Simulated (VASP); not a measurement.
# LaAg (Pm-3m) in VASP: settings compared, part 2 of 2

VASP 6.6.1. Earlier steps stand in the parts before.

## Step 3: Relaxation of cell and atoms, r2SCAN

Input file POSCAR:

```
LaAg
1.0
    3.7600000000      0.0000000000      0.0000000000
    0.0000000000      3.7600000000      0.0000000000
    0.0000000000      0.0000000000      3.7600000000
La Ag
1 1
Direct
    0.5000000000      0.5000000000      0.5000000000
    0.0000000000      0.0000000000      0.0000000000
```

Input file INCAR.step1:

```
PREC     = Accurate       # precision mode
ENCUT    = 600            # plane-wave cutoff, eV
ISMEAR   = -1             # smearing method
SIGMA    = 0.1            # smearing width, eV
LREAL    = False          # projectors in reciprocal space
LASPH    = True           # aspherical terms in the spheres
NELM     = 80             # most SCF steps
GGA      = PE             # functional
ALGO     = Normal         # electronic algorithm
EDIFF    = 1E-4           # SCF threshold, eV
LWAVE    = True           # write WAVECAR
LCHARG   = False          # write CHGCAR
```

Input file INCAR.step2:

```
PREC     = Accurate       # precision mode
ENCUT    = 600            # plane-wave cutoff, eV
EDIFF    = 1E-7           # SCF threshold, eV
ISMEAR   = -1             # smearing method
SIGMA    = 0.1            # smearing width, eV
LREAL    = False          # projectors in reciprocal space
LASPH    = True           # aspherical terms in the spheres
NELM     = 80             # most SCF steps
ALGO     = Normal         # electronic algorithm
ISIF     = 3              # what is computed and relaxed
LWAVE    = False          # write WAVECAR
LCHARG   = False          # write CHGCAR
METAGGA  = R2SCAN         # meta-GGA
LMIXTAU  = True         
IBRION   = 2              # ionic algorithm
NSW      = 80             # ionic steps
EDIFFG   = -0.03          # ionic threshold
ISTART   = 1
```

Input file KPOINTS:

```
Automatic mesh
0
Gamma
  9 9 9
```

Potentials or basis: VASP PAW PBE potentials, release 64 (La, Ag).

Launch:

```sh
cat potpaw_PBE.64/La/POTCAR potpaw_PBE.64/Ag/POTCAR > POTCAR
cp INCAR.step1 INCAR
mpirun -np 1 vasp_std > vasp.out
cp INCAR.step2 INCAR
mpirun -np 1 vasp_std > vasp.out
```

OUTCAR:

```text
PREC = Accurate
   ENCUT = 600
   EDIFF = 1E-7
   ISMEAR = -1
   LREAL = False
   LASPH = True
   NELM = 80
   ISIF = 3
   METAGGA = R2SCAN
   IBRION = 2
   NSW = 80
   EDIFFG = -0.03
   ISTART = 1

 ion  position               nearest neighbor table
   1  0.500  0.500  0.500-   2 3.26   2 3.26   2 3.26   2 3.26   2 3.26   2 3.26   2 3.26   2 3.26

   2  0.000  0.000  0.000-   1 3.26   1 3.26   1 3.26   1 3.26   1 3.26   1 3.26   1 3.26   1 3.26

  LATTYP: Found a simple cubic cell.
 ALAT       =     3.7600000000

  Lattice vectors:

 A1 = (   3.7600000000,   0.0000000000,   0.0000000000)
 A2 = (   0.0000000000,   3.7600000000,   0.0000000000)
 A3 = (   0.0000000000,   0.0000000000,   3.7600000000)

Analysis of symmetry for initial positions (statically):
=====================================================================
 Subroutine PRICEL returns:
 Original cell was already a primitive cell.

 Routine SETGRP: Setting up the symmetry group for a
 simple cubic supercell.

 Subroutine GETGRP returns: Found 48 space group operations
 (whereof 48 operations were pure point group operations)
 out of a pool of 48 trial point group operations.

The static configuration has the point symmetry O_h .

Analysis of symmetry for dynamics (positions and initial velocities):
=====================================================================
 Subroutine PRICEL returns:
[... 228 lines left out ...]
--------------------------------------- Ionic step        3  -------------------------------------------

 number of electron      21.9999993 magnetization

 Free energy of the ion-electron system (eV)
  ---------------------------------------------------
  ext. energy  EPLUGINS =         0.00000000
  ---------------------------------------------------
  free energy    TOTEN  =       -51.67329734 eV

  energy without entropy =      -51.62241542  energy(sigma->0) =      -51.64785638

 E-fermi :   8.0770     XC(G=0): -10.9882

 val. band max:        8.0676186369   @ k =   0.3333   0.2222   0.2222
 cond. band min:       8.0812700666   @ k =   0.3333   0.3333   0.2222
 fundamental gap:      0.0136514297
 Fermi energy:         8.0769871684

 k-point     1 :       0.0000    0.0000    0.0000
  band No.  band energies     occupation
      1     -26.3705      2.00000
      2      -9.3200      2.00000
      3      -9.3200      2.00000
      4      -9.3200      2.00000
      5       2.5549      2.00000
      6       2.5549      2.00000
      7       2.6467      2.00000
      8       3.1880      2.00000
      9       3.1880      2.00000
     10       3.1880      2.00000
     11       8.3578      0.11382
     12       8.3578      0.11382
     13       9.8481      0.00000
     14       9.8481      0.00000
[... 401 lines left out ...]
      2      -9.8906      2.00000
      3      -9.7323      2.00000
      4      -9.2887      2.00000
      5       2.7906      2.00000
      6       2.8074      2.00000
      7       2.9751      2.00000
      8       3.0205      2.00000
      9       3.4280      2.00000
     10       5.4106      2.00000
     11       7.7554      1.92283
     12       8.5757      0.01356
     13       9.4167      0.00000
     14       9.7988      0.00000
     15       9.8733      0.00000

 [... further k-points ...]
[... 5 lines left out ...]
  --------------------------------------------------------------------------------------
  -------------------------------------------------------------------------------------
  Total        0.0032317      0.0032317      0.0032317     -0.0000000     -0.0000000      0.0000000
  in kB        0.0933480      0.0933480      0.0933480     -0.0000000     -0.0000000      0.0000000
  external PRESSURE =       0.0933480 kB  Pullay stress =       0.0000000 kB
[... 17 lines left out ...]
  FREE ENERGIE OF THE ION-ELECTRON SYSTEM (eV)
  ---------------------------------------------------
  free  energy   TOTEN  =       -51.6732973373 eV

  energy  without entropy=      -51.6224154237  energy(sigma->0) =      -51.64785638

 reached required accuracy - stopping structural energy minimisation
```

OUTCAR.step1:

```text
PREC = Accurate
   ENCUT = 600
   ISMEAR = -1
   LREAL = False
   LASPH = True
[... 654 lines left out ...]
      1.88000      1.88000      1.88000         0.000000      0.000000      0.000000
      0.00000      0.00000      0.00000         0.000000      0.000000      0.000000
 -----------------------------------------------------------------------------------
    total drift:                                0.000000     -0.000000     -0.000000

  FREE ENERGIE OF THE ION-ELECTRON SYSTEM (eV)
  ---------------------------------------------------
  free  energy   TOTEN  =        -8.1462604554 eV

  energy  without entropy=       -8.0810293338  energy(sigma->0) =       -8.11364489
```

Run time: 13 min. Hardware: 1 thread of Intel Xeon 8259CL, shared host; peak memory 0.22 GiB.

What came out:

```yaml
Free_energy: -51.6733 eV
Relaxed_volume: 27.73 Å³/atom
Relaxed_cell: a = 3.814 Å, b = 3.814 Å, c = 3.814 Å, α = 90.00°, β = 90.00°, γ = 90.00°
Space_group_after_relaxing_to_0.1_Å: Pm-3m (No. 221)
Energy_gained_by_relaxing: 9.0 meV/atom
Ionic_steps: 3
Pressure_after_relaxing: 0.0 GPa
Band_gap_on_the_k_mesh: zero (bands 11 and 12 overlap by 2.19 eV)
```

Step by step:
```
step  energy change (eV)  largest force (eV/Å)  pressure (GPa)  volume (Å³)
   1              0.0000                0.0000            2.59        53.16
   2             -0.0146                0.0000           -1.02        56.53
   3             -0.0180                0.0000            0.01        55.47
```

Final structure:
```
CELL_PARAMETERS angstrom
3.81371 0.00000 0.00000
0.00000 3.81371 0.00000
0.00000 0.00000 3.81371
ATOMIC_POSITIONS crystal
La 0.50000 0.50000 0.50000
Ag 0.00000 0.00000 0.00000
```

Caveat: the PAW data sets were made with another functional, which shifts forces and pressure a little; spin-orbit coupling is left out, which moves the levels of the heavy elements. Zero-point motion and thermal expansion aren't in these numbers.

## Step 4: Relaxation of cell and atoms, r2SCAN+D4

POSCAR is that of step 3.

Input file INCAR.step1:

```
ALGO     = Normal         # electronic algorithm
EDIFF    = 1E-4           # SCF threshold, eV
ENCUT    = 600            # plane-wave cutoff, eV
GGA      = PE             # functional
ISMEAR   = -1             # smearing method
LASPH    = True           # aspherical terms in the spheres
LCHARG   = False          # write CHGCAR
LREAL    = False          # projectors in reciprocal space
LWAVE    = True           # write WAVECAR
NELM     = 80             # most SCF steps
PREC     = Accurate       # precision mode
SIGMA    = 0.1            # smearing width, eV
```

Input file INCAR.step2:

```
ALGO     = Normal         # electronic algorithm
EDIFF    = 1E-7           # SCF threshold, eV
EDIFFG   = -0.03          # ionic threshold
ENCUT    = 600            # plane-wave cutoff, eV
IBRION   = 2              # ionic algorithm
ISIF     = 3              # what is computed and relaxed
ISMEAR   = -1             # smearing method
ISTART   = 1            
IVDW     = 13             # dispersion correction
LASPH    = True           # aspherical terms in the spheres
LCHARG   = False          # write CHGCAR
LMIXTAU  = True         
LREAL    = False          # projectors in reciprocal space
LWAVE    = False          # write WAVECAR
METAGGA  = R2SCAN         # meta-GGA
NELM     = 80             # most SCF steps
NSW      = 80             # ionic steps
PREC     = Accurate       # precision mode
SIGMA    = 0.1            # smearing width, eV
VDW_A1   = 0.51559235   
VDW_A2   = 5.77342911   
VDW_S6   = 1.0          
VDW_S8   = 0.6018749
```

Input file KPOINTS:

```
k-points
0
Gamma
  9 9 9
```

Launch:

```sh
cat potpaw_PBE.64/La/POTCAR potpaw_PBE.64/Ag/POTCAR > POTCAR
cp INCAR.step1 INCAR
mpirun -np 1 vasp_std > vasp.out
cp INCAR.step2 INCAR
mpirun -np 1 vasp_std > vasp.out
```

It took 12 min on 1 thread of Intel Xeon 8259CL, shared host; peak memory 0.22 GiB.

The run converged. Its results:

```yaml
Free_energy: -51.9161 eV
Relaxed_volume: 27.41 Å³/atom
Relaxed_cell: a = 3.799 Å, b = 3.799 Å, c = 3.799 Å, α = 90.00°, β = 90.00°, γ = 90.00°
Space_group_after_relaxing_to_0.1_Å: Pm-3m (No. 221)
Energy_gained_by_relaxing: 4.7 meV/atom
Ionic_steps: 3
Pressure_after_relaxing: 0.0 GPa
Band_gap_on_the_k_mesh: zero (bands 11 and 12 overlap by 2.23 eV)
Dispersion_energy_per_atom: -0.122 eV
```

The path:
```csv
step,energy change (eV),largest force (eV/Å),pressure (GPa),volume (Å³)
1,0.0000,0.0000,1.87,53.16
2,-0.0075,0.0000,-0.77,55.58
3,-0.0094,0.0000,0.01,54.81
```

Final structure:
```cif
data_structure
_symmetry_space_group_name_H-M 'P 1'
_symmetry_Int_Tables_number 1
_cell_length_a 3.7986
_cell_length_b 3.7986
_cell_length_c 3.7986
_cell_angle_alpha 90.000
_cell_angle_beta 90.000
_cell_angle_gamma 90.000
_cell_volume 54.81
loop_
_atom_site_label
_atom_site_type_symbol
_atom_site_fract_x
_atom_site_fract_y
_atom_site_fract_z
_atom_site_occupancy
La1 La 0.50000 0.50000 0.50000 1
Ag1 Ag 0.00000 0.00000 0.00000 1
```

Levels at points of the mesh, in eV from the Fermi level:
| k point | band 9 | band 10 | band 11 | band 12 | band 13 | band 14 |
| --- | --- | --- | --- | --- | --- | --- |
| (0.00, 0.00, 0.00) | -4.92 | -4.92 | 0.28 | 0.28 | 1.80 | 1.80 |

Caveat: the PAW data sets were made with another functional, which shifts forces and pressure a little; spin-orbit coupling is left out, which moves the levels of the heavy elements. Zero-point motion and thermal expansion aren't in these numbers.

## Step 5: The runs side by side

```csv
level,gap on the mesh (eV),pressure (GPa),relaxed volume (Å³/atom)
PBEsol+D3(BJ),none,0.0,24.97
r2SCAN,none,0.0,27.73
r2SCAN+D4,none,0.0,27.41
```

Alike in all rows: task relaxation of cell and atoms; potentials or basis VASP PAW PBE potentials, release 64 (La, Ag); no spin polarisation; cell relaxed; k mesh 9 × 9 × 9; cutoff (eV) 600; smearing fermi-dirac 0.1 eV.

Caveats: the PAW data sets were made with another functional, which shifts forces and pressure a little; spin-orbit coupling is left out, which moves the levels of the heavy elements.

Absolute energies hang on the potentials; compare differences alone.

The gap in the log of VASP goes by the Fermi energy; the results here count the filled bands.